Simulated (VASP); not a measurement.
# Cs2LiYCl6 (Fm-3m) in VASP: single point with r2SCAN

Aim: the single point of Cs2LiYCl6 with r2SCAN.

Program: VASP 6.6.1. These are calculated values, not measurements. Logs are shortened: lines on timing, memory, paths and dates and some standing lists are left out, and cuts for length are marked.

### 1 The cell of the first run

Symmetry: Fm-3m, No. 225, cubic system. Conventional cell: a = 10.388 Å, b = 10.388 Å, c = 10.388 Å, α = 90.00°, β = 90.00°, γ = 90.00°. Within 3.4 Å of Y (site symmetry m-3m) lie 6 Cl at 2.60 Å. Cl (site symmetry 4mm) has 1 Li at 2.59 Å and 1 Y at 2.60 Å within 3.4 Å. Within 3.4 Å of Li (site symmetry m-3m) lie 6 Cl at 2.59 Å. Within 4.8 Å of Cs (site symmetry -43m) lie 12 Cl at 3.67 Å and 4 Y at 4.50 Å and 4 Li at 4.50 Å.

### 2 Single point, r2SCAN

Contents of POSCAR:

```
Cs2LiYCl6
1.0
    0.0000000000      5.1939555500      5.1939555500
    5.1939555500      0.0000000000      5.1939555500
    5.1939555500      5.1939555500      0.0000000000
Y Cl Li Cs
1 6 1 2
Direct
    0.0000000000      0.0000000000      0.0000000000
    0.7495400000      0.2504600000      0.2504600000
    0.2504600000      0.7495400000      0.2504600000
    0.2504600000      0.7495400000      0.7495400000
    0.7495400000      0.2504600000      0.7495400000
    0.2504600000      0.2504600000      0.7495400000
    0.7495400000      0.7495400000      0.2504600000
    0.5000000000      0.5000000000      0.5000000000
    0.2500000000      0.2500000000      0.2500000000
    0.7500000000      0.7500000000      0.7500000000
```

Contents of INCAR.step1:

```
SYSTEM = Cs2LiYCl6
PREC = Accurate
ENCUT = 520
ISMEAR = -1
SIGMA = 0.1
LREAL = .FALSE.
LASPH = .TRUE.
NELM = 80
NBANDS = 48
GGA = PE
ALGO = Normal
EDIFF = 1E-4
LWAVE = .TRUE.
LCHARG = .FALSE.
```

Contents of INCAR.step2:

```
SYSTEM = Cs2LiYCl6
PREC = Accurate
ENCUT = 520
EDIFF = 1E-6
ISMEAR = -1
SIGMA = 0.1
LREAL = .FALSE.
LASPH = .TRUE.
NELM = 80
ALGO = Normal
ISIF = 2
LWAVE = .FALSE.
LCHARG = .FALSE.
METAGGA = R2SCAN
LMIXTAU = .TRUE.
NBANDS = 48
ISTART = 1
```

Contents of KPOINTS:

```
Automatic mesh
0
G
  5 5 5
  0 0 0
```

Potentials or basis: VASP PAW PBE potentials, release 64 (Y_sv, Cl, Li_sv, Cs_sv).

Started as:

```bash
$ cat potpaw_PBE.64/Y_sv/POTCAR potpaw_PBE.64/Cl/POTCAR potpaw_PBE.64/Li_sv/POTCAR potpaw_PBE.64/Cs_sv/POTCAR > POTCAR
$ cp INCAR.step1 INCAR
$ mpirun -np 1 vasp_std > vasp.out
$ cp INCAR.step2 INCAR
$ mpirun -np 1 vasp_std > vasp.out
```

OUTCAR:

```text
SYSTEM = Cs2LiYCl6
   PREC = Accurate
   ENCUT = 520
   EDIFF = 1E-6
   ISMEAR = -1
   LREAL = .FALSE.
   LASPH = .TRUE.
   NELM = 80
   ISIF = 2
   METAGGA = R2SCAN
   ISTART = 1

 ion  position               nearest neighbor table
   1  0.000  0.000  0.000-   2 2.60   3 2.60   4 2.60   5 2.60   6 2.60   7 2.60
   2  0.750  0.250  0.250-   8 2.59   1 2.60
   3  0.250  0.750  0.250-   8 2.59   1 2.60
   4  0.250  0.750  0.750-   8 2.59   1 2.60
   5  0.750  0.250  0.750-   8 2.59   1 2.60
   6  0.250  0.250  0.750-   8 2.59   1 2.60
   7  0.750  0.750  0.250-   8 2.59   1 2.60
   8  0.500  0.500  0.500-   2 2.59   3 2.59   4 2.59   5 2.59   6 2.59   7 2.59
   9  0.250  0.250  0.250-
  10  0.750  0.750  0.750-

  LATTYP: Found a face centered cubic cell.
 ALAT       =    10.3879111000

  Lattice vectors:

 A1 = (   0.0000000000,   5.1939555500,   5.1939555500)
 A2 = (   5.1939555500,   0.0000000000,   5.1939555500)
 A3 = (   5.1939555500,   5.1939555500,   0.0000000000)

Analysis of symmetry for initial positions (statically):
=====================================================================
 Subroutine PRICEL returns:
 Original cell was already a primitive cell.

 Routine SETGRP: Setting up the symmetry group for a
 face centered cubic supercell.

 Subroutine GETGRP returns: Found 48 space group operations
 (whereof 48 operations were pure point group operations)
 out of a pool of 48 trial point group operations.

The static configuration has the point symmetry O_h .

Analysis of symmetry for dynamics (positions and initial velocities):
=====================================================================
 Subroutine PRICEL returns:
 Original cell was already a primitive cell.

 Routine SETGRP: Setting up the symmetry group for a
 face centered cubic supercell.

 Subroutine GETGRP returns: Found 48 space group operations
 (whereof 48 operations were pure point group operations)
 out of a pool of 48 trial point group operations.

The dynamic configuration has the point symmetry O_h .

 Subroutine INISYM returns: Found 48 space group operations
 (whereof 48 operations are pure point group operations),
 and found     1 'primitive' translations

----------------------------------------------------------------------------------------

                                     Primitive cell

  volume of cell :     280.2365

  direct lattice vectors                    reciprocal lattice vectors
     0.000000000  5.193955550  5.193955550    -0.096265745  0.096265745  0.096265745
     5.193955550  0.000000000  5.193955550     0.096265745 -0.096265745  0.096265745
     5.193955550  5.193955550  0.000000000     0.096265745  0.096265745 -0.096265745

  length of vectors
     7.345362381  7.345362381  7.345362381     0.166737161  0.166737161  0.166737161

  position of ions in fractional coordinates (direct lattice)
     0.000000000  0.000000000  0.000000000
     0.749540000  0.250460000  0.250460000
     0.250460000  0.749540000  0.250460000
     0.250460000  0.749540000  0.749540000
     0.749540000  0.250460000  0.749540000
     0.250460000  0.250460000  0.749540000
     0.749540000  0.749540000  0.250460000
     0.500000000  0.500000000  0.500000000
     0.250000000  0.250000000  0.250000000
     0.750000000  0.750000000  0.750000000

  ion indices of the primitive-cell ions
   primitive index   ion index
                 1           1
                 2           2
                 3           3
                 4           4
                 5           5
                 6           6
                 7           7
                 8           8
                 9           9
                10          10

----------------------------------------------------------------------------------------

 KPOINTS: Automatic mesh

Automatic generation of k-mesh.
 Grid dimensions read from file:
 generate k-points for:    5    5    5

 Generating k-lattice:

  Cartesian coordinates                     Fractional coordinates (reciprocal lattice)
    -0.019253149  0.019253149  0.019253149     0.200000000  0.000000000  0.000000000
     0.019253149 -0.019253149  0.019253149     0.000000000  0.200000000  0.000000000
     0.019253149  0.019253149 -0.019253149     0.000000000  0.000000000  0.200000000

  Length of vectors
     0.033347432  0.033347432  0.033347432

  Shift w.r.t. Gamma in fractional coordinates (k-lattice)
     0.000000000  0.000000000  0.000000000

 Subroutine IBZKPT returns following result:
 ===========================================

 Found     10 irreducible k-points:

 Following reciprocal coordinates:
            Coordinates               Weight
  0.000000  0.000000  0.000000      1.000000
  0.200000  0.000000  0.000000      8.000000
  0.400000  0.000000  0.000000      8.000000
  0.200000  0.200000  0.000000      6.000000
  0.400000  0.200000  0.000000     24.000000
 -0.400000  0.200000  0.000000     24.000000
 -0.200000  0.200000  0.000000     12.000000
  0.400000  0.400000  0.000000      6.000000
 -0.400000  0.400000  0.000000     12.000000
 -0.400000  0.400000  0.200000     24.000000
   k-points           NKPTS =     10   k-points in BZ     NKDIM =     10   number of bands    NBANDS=     48
   number of dos      NEDOS =    301   number of ions     NIONS =     10
   total plane-waves  NPLWV = 175616
   dimension x,y,z NGX =    56 NGY =   56 NGZ =   56
   dimension x,y,z NGXF=   112 NGYF=  112 NGZF=  112
   ions per type =               1   6   1   2
   NGX,Y,Z   is equivalent  to a cutoff of  12.67, 12.67, 12.67 a.u.
   NGXF,Y,Z  is equivalent  to a cutoff of  25.35, 25.35, 25.35 a.u.
 SYSTEM =  Cs2LiYCl6
   PREC   = accura    normal or accurate (medium, high low for compatibility)
   ISTART =      1    job   : 0-new  1-cont  2-samecut
   ICHARG =      0    charge: 1-file 2-atom 10-const
   ISPIN  =      1    spin polarized calculation?
   LNONCOLLINEAR =      F non collinear calculations
   LSORBIT =      F    spin-orbit coupling
   LASPH  =      T    aspherical Exc in radial PAW
   ENCUT  =  520.0 eV  38.22 Ry    6.18 a.u.  13.66 13.66 13.66*2*pi/ulx,y,z
   NELM   =     80;   NELMIN=  2; NELMDL=  0     # of ELM steps
   EDIFF  = 0.1E-05   stopping-criterion for ELM
   LREAL  =      F    real-space projection
   EDIFFG = 0.1E-04   stopping-criterion for IOM
   NSW    =      0    number of steps for IOM
   IBRION =     -1    ionic relax: 0-MD 1-quasi-New 2-CG
   NFREE  =      0    steps in history (QN), initial steepest desc. (CG)
   ISIF   =      2    stress and relaxation
   ISYM   =      2    0-nonsym 1-usesym 2-fastsym
   POTIM  = 0.5000    time-step for ionic-motion
   TEBEG  =    0.0;   TEEND  =   0.0 temperature during run
   PSTRESS=    0.0 pullay stress
   NELECT =      74.0000    total number of electrons
   NUPDOWN=      -1.0000    fix difference up-down
   EMIN   =  10.00;   EMAX   =-10.00  energy-range for DOS
   EFERMI =   0.00;   METHOD = LEGACY
   ISMEAR =    -1;   SIGMA  =   0.10  broadening in eV -4-tet -1-fermi 0-gaus
   EFERMI_NEDOS =   21; number of points for ismear=-14 and -15
   IALGO  =     38    algorithm
   IMIX   =      4    mixing-type and parameters
     AMIX     =   0.40;   BMIX     =  1.00
     AMIX_MAG =   1.60;   BMIX_MAG =  1.00
  volume/ion in A,a.u.               =      28.02       189.11
  Fermi-wavevector in a.u.,A,eV,Ry     =   1.050293  1.984766 15.008799  1.103116
  Thomas-Fermi vector in A             =   2.185290
   LORBIT       =      0    0 simple, 1 ext, 2 COOP (PROOUT), +10 PAW based schemes
   METAGGA = R2SCAN    functional components
   LHFCALC =     F    Hartree Fock is set to
   AEXX    =    0.0000 exact exchange contribution
   IVDW    =     0    specifies the selected vdW correction
   LEPSILON=     F    determine dielectric tensor
   LRPA    =     F    only Hartree local field effects (RPA)
 non-spin polarized calculation
  energy-cutoff  :      520.00
  volume of cell :      280.24
 maximum number of plane-waves:      7631
   NGX = 27   NGY = 27   NGZ = 27

 number of electron      74.0000009 magnetization

 Free energy of the ion-electron system (eV)
  ---------------------------------------------------
  ext. energy  EPLUGINS =         0.00000000
  ---------------------------------------------------
  free energy    TOTEN  =      -133.48104139 eV

  energy without entropy =     -133.48104139  energy(sigma->0) =     -133.48104139

 E-fermi :   1.8928     XC(G=0):  -8.8539

 val. band max:       -0.5294354382   @ k =   0.0000   0.0000   0.0000
 cond. band min:       5.0331192810   @ k =   0.0000   0.0000   0.0000
 fundamental gap:      5.5625547192
 Fermi energy:         1.8927769571

 k-point     1 :       0.0000    0.0000    0.0000
  band No.  band energies     occupation
      1     -45.6759      2.00000
      2     -42.2322      2.00000
      3     -21.6672      2.00000
      4     -21.6672      2.00000
      5     -21.6672      2.00000
      6     -19.7541      2.00000
[... 40 lines left out ...]
     47       7.9914      0.00000
     48       7.9917      0.00000

 k-point     2 :       0.2000    0.0000    0.0000
  band No.  band energies     occupation
      1     -45.6759      2.00000
      2     -42.2322      2.00000
      3     -21.6675      2.00000
      4     -21.6672      2.00000
      5     -21.6672      2.00000
      6     -19.7510      2.00000
[... 40 lines left out ...]
     47       7.9172      0.00000
     48       7.9172      0.00000

 k-point     3 :       0.4000    0.0000    0.0000
  band No.  band energies     occupation
      1     -45.6759      2.00000
      2     -42.2322      2.00000
      3     -21.6679      2.00000
      4     -21.6671      2.00000
      5     -21.6671      2.00000
      6     -19.7439      2.00000
[... 40 lines left out ...]
     47       7.9974      0.00000
     48       7.9974      0.00000

 k-point     4 :       0.2000    0.2000    0.0000
  band No.  band energies     occupation
      1     -45.6759      2.00000
      2     -42.2322      2.00000
      3     -21.6674      2.00000
      4     -21.6672      2.00000
      5     -21.6672      2.00000
      6     -19.7502      2.00000
[... 40 lines left out ...]
     47       7.7868      0.00000
     48       7.9971      0.00000

 k-point     5 :       0.4000    0.2000    0.0000
  band No.  band energies     occupation
      1     -45.6759      2.00000
      2     -42.2322      2.00000
      3     -21.6677      2.00000
      4     -21.6672      2.00000
      5     -21.6672      2.00000
      6     -19.7451      2.00000
[... 40 lines left out ...]
     47       8.0673      0.00000
     48       8.2542      0.00000

 k-point     6 :      -0.4000    0.2000    0.0000
  band No.  band energies     occupation
      1     -45.6759      2.00000
      2     -42.2322      2.00000
      3     -21.6678      2.00000
      4     -21.6673      2.00000
      5     -21.6671      2.00000
      6     -19.7406      2.00000
[... 40 lines left out ...]
     47       8.1311      0.00000
     48       8.2574      0.00000

 k-point     7 :      -0.2000    0.2000    0.0000
  band No.  band energies     occupation
      1     -45.6759      2.00000
      2     -42.2322      2.00000
      3     -21.6676      2.00000
      4     -21.6673      2.00000
      5     -21.6671      2.00000
      6     -19.7468      2.00000
[... 40 lines left out ...]
     47       7.9898      0.00000
     48       8.1241      0.00000

 k-point     8 :       0.4000    0.4000    0.0000
  band No.  band energies     occupation
      1     -45.6759      2.00000
      2     -42.2322      2.00000
      3     -21.6677      2.00000
      4     -21.6673      2.00000
      5     -21.6673      2.00000
      6     -19.7439      2.00000
[... 40 lines left out ...]
     47       8.3164      0.00000
     48       8.7504      0.00000

 k-point     9 :      -0.4000    0.4000    0.0000
  band No.  band energies     occupation
      1     -45.6759      2.00000
      2     -42.2322      2.00000
      3     -21.6677      2.00000
      4     -21.6674      2.00000
      5     -21.6672      2.00000
      6     -19.7415      2.00000
[... 40 lines left out ...]
     47       8.5038      0.00000
     48       8.6766      0.00000

 k-point    10 :      -0.4000    0.4000    0.2000
  band No.  band energies     occupation
      1     -45.6759      2.00000
      2     -42.2322      2.00000
      3     -21.6677      2.00000
      4     -21.6675      2.00000
      5     -21.6672      2.00000
      6     -19.7414      2.00000
[... 40 lines left out ...]
     47       8.4052      0.00000
     48       8.4543      0.00000

------------------------ aborting loop because EDIFF is reached ----------------------------------------

  FORCE on cell =-STRESS in cart. coord.  units (eV):
  Direction    XX          YY          ZZ          XY          YZ          ZX
  --------------------------------------------------------------------------------------
  -------------------------------------------------------------------------------------
  Total        1.8522646      1.8522646      1.8522646      0.0000000      0.0000000     -0.0000000
  in kB       10.5898283     10.5898283     10.5898283      0.0000000      0.0000000     -0.0000000
  external PRESSURE =      10.5898283 kB  Pullay stress =       0.0000000 kB

 VOLUME and BASIS-vectors are now :
 -----------------------------------------------------------------------------
  energy-cutoff  :      520.00
  volume of cell :      280.24
      direct lattice vectors                 reciprocal lattice vectors
     0.000000000  5.193955550  5.193955550    -0.096265745  0.096265745  0.096265745
     5.193955550  0.000000000  5.193955550     0.096265745 -0.096265745  0.096265745
     5.193955550  5.193955550  0.000000000     0.096265745  0.096265745 -0.096265745

 POSITION                                       TOTAL-FORCE (eV/Angst)
 -----------------------------------------------------------------------------------
      0.00000      0.00000      0.00000        -0.000000      0.000000      0.000000
      2.60176      5.19396      5.19396         0.244854      0.000000      0.000000
      5.19396      2.60176      5.19396        -0.000000      0.244854      0.000000
      7.78615      5.19396      5.19396        -0.244854      0.000000      0.000000
      5.19396      7.78615      5.19396        -0.000000     -0.244854      0.000000
      5.19396      5.19396      2.60176        -0.000000      0.000000      0.244854
      5.19396      5.19396      7.78615        -0.000000      0.000000     -0.244854
      5.19396      5.19396      5.19396        -0.000000      0.000000      0.000000
      2.59698      2.59698      2.59698        -0.000000      0.000000     -0.000000
      7.79093      7.79093      7.79093        -0.000000      0.000000     -0.000000
 -----------------------------------------------------------------------------------
    total drift:                               -0.000000     -0.000000      0.000000

  FREE ENERGIE OF THE ION-ELECTRON SYSTEM (eV)
  ---------------------------------------------------
  free  energy   TOTEN  =      -133.4810413946 eV

  energy  without entropy=     -133.4810413946  energy(sigma->0) =     -133.48104139
```

It took 6.3 min on 1 thread of Intel Xeon 6975P-C (Granite Rapids), shared host; peak memory 0.55 GiB.

Results:

```
Free energy            : -133.4810 eV
Largest force          : 0.245 eV/Å
Band gap on the k mesh : 5.56 eV
```

Forces in eV/Å, atoms in the order of the input:
```
Y    0.000  0.000  0.000
Cl   0.245  0.000  0.000
Cl   0.000  0.245  0.000
Cl  -0.245  0.000  0.000
Cl   0.000 -0.245  0.000
Cl   0.000  0.000  0.245
Cl   0.000  0.000 -0.245
Li   0.000  0.000  0.000
Cs   0.000  0.000  0.000
Cs   0.000  0.000  0.000
```

Levels at points of the mesh, in eV from the valence-band top:
```csv
k point,band 34,band 35,band 36,band 37,band 38,band 39,band 40,band 41
"(0.00, 0.00, 0.00)",-0.22,0.00,0.00,0.00,5.56,5.56,5.56,6.67
```

Caveat: the cutoff is under 1.25 times the usual one of these potentials, so pressure, stress and relaxed cells hold a basis-set (Pulay) error; the PAW data sets were made with another functional, which shifts forces and pressure a little; spin-orbit coupling is left out, which moves the levels of the heavy elements; an odd mesh through Γ misses points on the zone boundary, where band edges can lie.
